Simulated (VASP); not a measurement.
# ZnPt3 in VASP: notebook, part 2 of 2

VASP 6.6.1.

## (3) Single point, PBEsol

INCAR reads:

```
PREC = Accurate ; ENCUT = 500
EDIFF = 1E-6 ; ISMEAR = 1
SIGMA = 0.05 ; LREAL = False
LASPH = True ; NELM = 120
ALGO = Normal ; ISIF = 2
LWAVE = False ; LCHARG = False
GGA = PS ; NBANDS = 29
GGA_COMPAT = False
```

KPOINTS reads:

```
Automatic mesh
0
Gamma
  6 6 6
```

POSCAR reads:

```
ZnPt3
1.0
    3.8930000000      0.0000000000      0.0000000000
    0.0000000000      3.8930000000      0.0000000000
    0.0000000000      0.0000000000      3.8930000000
Zn Pt
1 3
Direct
    0.0000000000      0.0000000000      0.0000000000
    0.0000000000      0.5000000000      0.5000000000
    0.5000000000      0.0000000000      0.5000000000
    0.5000000000      0.5000000000      0.0000000000
```

Potentials or basis: VASP PAW PBE potentials, release 64 (Zn, Pt).

Started as:

```bash
$ cat potpaw_PBE.64/Zn/POTCAR potpaw_PBE.64/Pt/POTCAR > POTCAR
$ mpirun -np 1 vasp_std > vasp.out
```

OUTCAR:

```text
PREC = Accurate
   ENCUT = 500
   EDIFF = 1E-6
   ISMEAR = 1
   LREAL = False
   LASPH = True
   NELM = 120
   ISIF = 2
   GGA = PS

 ion  position               nearest neighbor table
   1  0.000  0.000  0.000-   2 2.75   3 2.75   4 2.75   2 2.75   3 2.75   2 2.75   4 2.75   2 2.75
                             3 2.75   4 2.75   3 2.75   4 2.75
   2  0.000  0.500  0.500-   1 2.75   3 2.75   4 2.75   1 2.75   4 2.75   1 2.75   3 2.75   1 2.75
                             3 2.75   4 2.75   4 2.75   3 2.75
   3  0.500  0.000  0.500-   1 2.75   2 2.75   4 2.75   1 2.75   4 2.75   2 2.75   4 2.75   4 2.75
                             1 2.75   2 2.75   1 2.75   2 2.75
   4  0.500  0.500  0.000-   1 2.75   2 2.75   3 2.75   2 2.75   3 2.75   1 2.75   3 2.75   3 2.75
                             1 2.75   2 2.75   2 2.75   1 2.75

  LATTYP: Found a simple cubic cell.
 ALAT       =     3.8930000000

  Lattice vectors:

 A1 = (   3.8930000000,   0.0000000000,   0.0000000000)
 A2 = (   0.0000000000,   3.8930000000,   0.0000000000)
 A3 = (   0.0000000000,   0.0000000000,   3.8930000000)

Analysis of symmetry for initial positions (statically):
=====================================================================
 Subroutine PRICEL returns:
 Original cell was already a primitive cell.

 Routine SETGRP: Setting up the symmetry group for a
 simple cubic supercell.

 Subroutine GETGRP returns: Found 48 space group operations
 (whereof 48 operations were pure point group operations)
 out of a pool of 48 trial point group operations.

The static configuration has the point symmetry O_h .

Analysis of symmetry for dynamics (positions and initial velocities):
=====================================================================
 Subroutine PRICEL returns:
 Original cell was already a primitive cell.

 Routine SETGRP: Setting up the symmetry group for a
 simple cubic supercell.

 Subroutine GETGRP returns: Found 48 space group operations
 (whereof 48 operations were pure point group operations)
 out of a pool of 48 trial point group operations.

The dynamic configuration has the point symmetry O_h .

 Subroutine INISYM returns: Found 48 space group operations
 (whereof 48 operations are pure point group operations),
 and found     1 'primitive' translations

----------------------------------------------------------------------------------------

                                     Primitive cell

  volume of cell :      59.0002

  direct lattice vectors                    reciprocal lattice vectors
     3.893000000  0.000000000  0.000000000     0.256871307  0.000000000  0.000000000
     0.000000000  3.893000000  0.000000000     0.000000000  0.256871307  0.000000000
     0.000000000  0.000000000  3.893000000     0.000000000  0.000000000  0.256871307

  length of vectors
     3.893000000  3.893000000  3.893000000     0.256871307  0.256871307  0.256871307

  position of ions in fractional coordinates (direct lattice)
     0.000000000  0.000000000  0.000000000
     0.000000000  0.500000000  0.500000000
     0.500000000  0.000000000  0.500000000
     0.500000000  0.500000000  0.000000000

  ion indices of the primitive-cell ions
   primitive index   ion index
[... 25 lines left out ...]

 Subroutine IBZKPT returns following result:
 ===========================================

 Found     20 irreducible k-points:

 Following reciprocal coordinates:
            Coordinates               Weight
  0.000000  0.000000  0.000000      1.000000
  0.166667  0.000000  0.000000      6.000000
  0.333333  0.000000  0.000000      6.000000
  0.500000  0.000000  0.000000      3.000000
  0.166667  0.166667  0.000000     12.000000
  0.333333  0.166667  0.000000     24.000000
[... 12 lines left out ...]
  0.500000  0.500000  0.333333      6.000000
  0.500000  0.500000  0.500000      1.000000
   k-points           NKPTS =     20   k-points in BZ     NKDIM =     20   number of bands    NBANDS=     29
   number of dos      NEDOS =    301   number of ions     NIONS =      4
   total plane-waves  NPLWV =  21952
   dimension x,y,z NGX =    28 NGY =   28 NGZ =   28
   dimension x,y,z NGXF=    56 NGYF=   56 NGZF=   56
   ions per type =               1   3
   NGX,Y,Z   is equivalent  to a cutoff of  11.96, 11.96, 11.96 a.u.
   NGXF,Y,Z  is equivalent  to a cutoff of  23.91, 23.91, 23.91 a.u.
 SYSTEM =  unknown system
   PREC   = accura    normal or accurate (medium, high low for compatibility)
   ISTART =      0    job   : 0-new  1-cont  2-samecut
   ICHARG =      2    charge: 1-file 2-atom 10-const
   ISPIN  =      1    spin polarized calculation?
   LNONCOLLINEAR =      F non collinear calculations
   LSORBIT =      F    spin-orbit coupling
   LASPH  =      T    aspherical Exc in radial PAW
   ENCUT  =  500.0 eV  36.75 Ry    6.06 a.u.   7.10  7.10  7.10*2*pi/ulx,y,z
   NELM   =    120;   NELMIN=  2; NELMDL= -5     # of ELM steps
   EDIFF  = 0.1E-05   stopping-criterion for ELM
   LREAL  =      F    real-space projection
   EDIFFG = 0.1E-04   stopping-criterion for IOM
   NSW    =      0    number of steps for IOM
   IBRION =     -1    ionic relax: 0-MD 1-quasi-New 2-CG
   NFREE  =      0    steps in history (QN), initial steepest desc. (CG)
   ISIF   =      2    stress and relaxation
   ISYM   =      2    0-nonsym 1-usesym 2-fastsym
   POTIM  = 0.5000    time-step for ionic-motion
   TEBEG  =    0.0;   TEEND  =   0.0 temperature during run
   PSTRESS=    0.0 pullay stress
   NELECT =      42.0000    total number of electrons
   NUPDOWN=      -1.0000    fix difference up-down
   EMIN   =  10.00;   EMAX   =-10.00  energy-range for DOS
   EFERMI =   0.00;   METHOD = LEGACY
   ISMEAR =     1;   SIGMA  =   0.05  broadening in eV -4-tet -1-fermi 0-gaus
   EFERMI_NEDOS =   21; number of points for ismear=-14 and -15
   IALGO  =     38    algorithm
   IMIX   =      4    mixing-type and parameters
     AMIX     =   0.40;   BMIX     =  1.00
     AMIX_MAG =   1.60;   BMIX_MAG =  1.00
  volume/ion in A,a.u.               =      14.75        99.54
  Fermi-wavevector in a.u.,A,eV,Ry     =   1.461751  2.762310 29.071803  2.136717
  Thomas-Fermi vector in A             =   2.578046
   LORBIT       =      0    0 simple, 1 ext, 2 COOP (PROOUT), +10 PAW based schemes
   GGA     = PS    functional components
   LHFCALC =     F    Hartree Fock is set to
   AEXX    =    0.0000 exact exchange contribution
   IVDW    =     0    specifies the selected vdW correction
   LEPSILON=     F    determine dielectric tensor
   LRPA    =     F    only Hartree local field effects (RPA)
 non-spin polarized calculation
 Methfessel and Paxton  Order N= 1 SIGMA  =   0.05
  energy-cutoff  :      500.00
  volume of cell :       59.00
 maximum number of plane-waves:      1518
   NGX = 15   NGY = 15   NGZ = 15

 number of electron      41.9999980 magnetization

 Free energy of the ion-electron system (eV)
  ---------------------------------------------------
  ext. energy  EPLUGINS =         0.00000000
  ---------------------------------------------------
  free energy    TOTEN  =       -23.73079208 eV

  energy without entropy =      -23.72718815  energy(sigma->0) =      -23.72959077

 E-fermi :   9.0359     XC(G=0): -13.3021

 val. band max:        9.0317022708   @ k =   0.1667   0.0000   0.0000
 cond. band min:       9.0436701215   @ k =   0.5000   0.5000   0.1667
 fundamental gap:      0.0119678507
 Fermi energy:         9.0358868545

 k-point     1 :       0.0000    0.0000    0.0000
  band No.  band energies     occupation
      1      -1.1515      2.00000
      2       1.6342      2.00000
      3       1.6342      2.00000
      4       1.8756      2.00000
      5       1.8756      2.00000
      6       1.8756      2.00000
[... 629 lines left out ...]
     28      14.0874      0.00000
     29      24.1115      0.00000

------------------------ aborting loop because EDIFF is reached ----------------------------------------

  FORCE on cell =-STRESS in cart. coord.  units (eV):
  Direction    XX          YY          ZZ          XY          YZ          ZX
  --------------------------------------------------------------------------------------
  -------------------------------------------------------------------------------------
  Total       -1.2777278     -1.2777278     -1.2777278      0.0000000      0.0000000      0.0000000
  in kB      -34.6973025    -34.6973025    -34.6973025      0.0000000      0.0000000      0.0000000
  external PRESSURE =     -34.6973025 kB  Pullay stress =       0.0000000 kB

 VOLUME and BASIS-vectors are now :
 -----------------------------------------------------------------------------
  energy-cutoff  :      500.00
  volume of cell :       59.00
      direct lattice vectors                 reciprocal lattice vectors
     3.893000000  0.000000000  0.000000000     0.256871307  0.000000000  0.000000000
     0.000000000  3.893000000  0.000000000     0.000000000  0.256871307  0.000000000
     0.000000000  0.000000000  3.893000000     0.000000000  0.000000000  0.256871307

 POSITION                                       TOTAL-FORCE (eV/Angst)
 -----------------------------------------------------------------------------------
      0.00000      0.00000      0.00000         0.000000      0.000000      0.000000
      0.00000      1.94650      1.94650         0.000000      0.000000      0.000000
      1.94650      0.00000      1.94650         0.000000      0.000000      0.000000
      1.94650      1.94650      0.00000         0.000000      0.000000      0.000000
 -----------------------------------------------------------------------------------
    total drift:                               -0.000000      0.000000      0.000000

  FREE ENERGIE OF THE ION-ELECTRON SYSTEM (eV)
  ---------------------------------------------------
  free  energy   TOTEN  =       -23.7307920785 eV

  energy  without entropy=      -23.7271881545  energy(sigma->0) =      -23.72959077
```

It took 46 s on 1 thread of Intel Xeon (Emerald Rapids), shared host; peak memory 0.17 GiB.

Results:

- Free energy: -23.7308 eV
- Pressure: -3.5 GPa
- Band gap on the k mesh: zero (bands 21 and 22 overlap by 1.05 eV)

Levels at points of the mesh, in eV from the Fermi level:
```csv
k point,band 17,band 18,band 19,band 20,band 21,band 22,band 23,band 24,band 25,band 26
"(0.00, 0.00, 0.00)",-0.68,0.32,0.76,0.76,0.76,1.15,1.15,1.15,6.89,8.11
"(0.50, 0.00, 0.00)",-2.23,-1.93,-1.93,-1.71,-0.58,0.76,5.09,6.99,6.99,7.02
"(0.50, 0.50, 0.00)",-2.37,-2.35,-1.56,-1.32,-1.31,0.10,1.99,1.99,8.11,10.28
"(0.50, 0.50, 0.50)",-1.25,-1.17,-1.17,-1.17,-0.31,0.31,0.31,0.31,4.38,5.05
```

Caveat: the cell stands under tension; the PAW data sets were made with another functional, which shifts forces and pressure a little; spin-orbit coupling is left out, which moves the levels of the heavy elements.

## (4) Single point, PBEsol

INCAR reads:

```
ALGO = Normal
EDIFF = 1E-6
ENCUT = 500
GGA = PS
GGA_COMPAT = False
ISIF = 2
ISMEAR = 1
LASPH = True
LCHARG = False
LREAL = False
LWAVE = False
NBANDS = 29
NELM = 120
PREC = Accurate
SIGMA = 0.05
```

KPOINTS reads:

```
k-points
0
Gamma
  6 6 6
```

Edit POSCAR of step 3 so:

```diff
@@ -8,3 +8,3 @@
 Direct
-    0.0000000000      0.0000000000      0.0000000000
+    0.0000000000      0.0000000000      0.0025687131
     0.0000000000      0.5000000000      0.5000000000
```

Started as:

```bash
$ cat potpaw_PBE.64/Zn/POTCAR potpaw_PBE.64/Pt/POTCAR > POTCAR
$ mpirun -np 1 vasp_std > vasp.out
```

Run time: 51 s. Hardware: 1 thread of AMD EPYC (Zen 3), shared host; peak memory 0.17 GiB.

It converged, with:

* Free energy: -23.7305 eV
* Pressure: -3.5 GPa
* Largest force: 0.050 eV/Å
* Band gap on the k mesh: zero (bands 21 and 22 overlap by 1.05 eV)

Forces in eV/Å, atoms in the order of the input:
```
Zn   0.000  0.000 -0.050
Pt   0.000  0.000  0.030
Pt   0.000  0.000  0.030
Pt   0.000  0.000 -0.010
```

Levels at points of the mesh, in eV from the Fermi level:
| k point | band 18 | band 19 | band 20 | band 21 | band 22 | band 23 | band 24 | band 25 |
| --- | --- | --- | --- | --- | --- | --- | --- | --- |
| (0.00, 0.00, 0.00) | 0.32 | 0.76 | 0.76 | 0.76 | 1.15 | 1.15 | 1.15 | 6.89 |
| (0.50, 0.00, 0.00) | -1.93 | -1.93 | -1.71 | -0.58 | 0.76 | 5.09 | 6.99 | 6.99 |
| (0.00, 0.00, 0.50) | -1.93 | -1.93 | -1.71 | -0.58 | 0.76 | 5.09 | 6.98 | 6.98 |
| (0.50, 0.50, 0.00) | -2.35 | -1.56 | -1.32 | -1.31 | 0.10 | 1.99 | 1.99 | 8.11 |
| (0.00, 0.50, 0.50) | -2.35 | -1.56 | -1.32 | -1.31 | 0.10 | 1.99 | 1.99 | 8.11 |
| (0.50, 0.50, 0.50) | -1.17 | -1.17 | -1.17 | -0.31 | 0.31 | 0.31 | 0.31 | 4.38 |

Caveat: the cell stands under tension; the PAW data sets were made with another functional, which shifts forces and pressure a little; spin-orbit coupling is left out, which moves the levels of the heavy elements.

## (5) The runs side by side

| cell | gap on the mesh (eV) | pressure (GPa) | largest force (eV/Å) |
| --- | --- | --- | --- |
| as given, atomic positions A | none | -3.5 | 0.10 |
| as given, atomic positions B | none | -3.5 | - |
| as given, atomic positions C | none | -3.5 | 0.05 |

Alike in all rows: task single point; level PBEsol; potentials or basis VASP PAW PBE potentials, release 64 (Zn, Pt); no spin polarisation; k mesh 6 × 6 × 6; cutoff (eV) 500; smearing methfessel-paxton 0.05 eV.

Caveats: the cell stands under tension; the PAW data sets were made with another functional, which shifts forces and pressure a little; spin-orbit coupling is left out, which moves the levels of the heavy elements.

Total energies depend on the potentials used, so only differences within one code and one set of settings carry meaning.
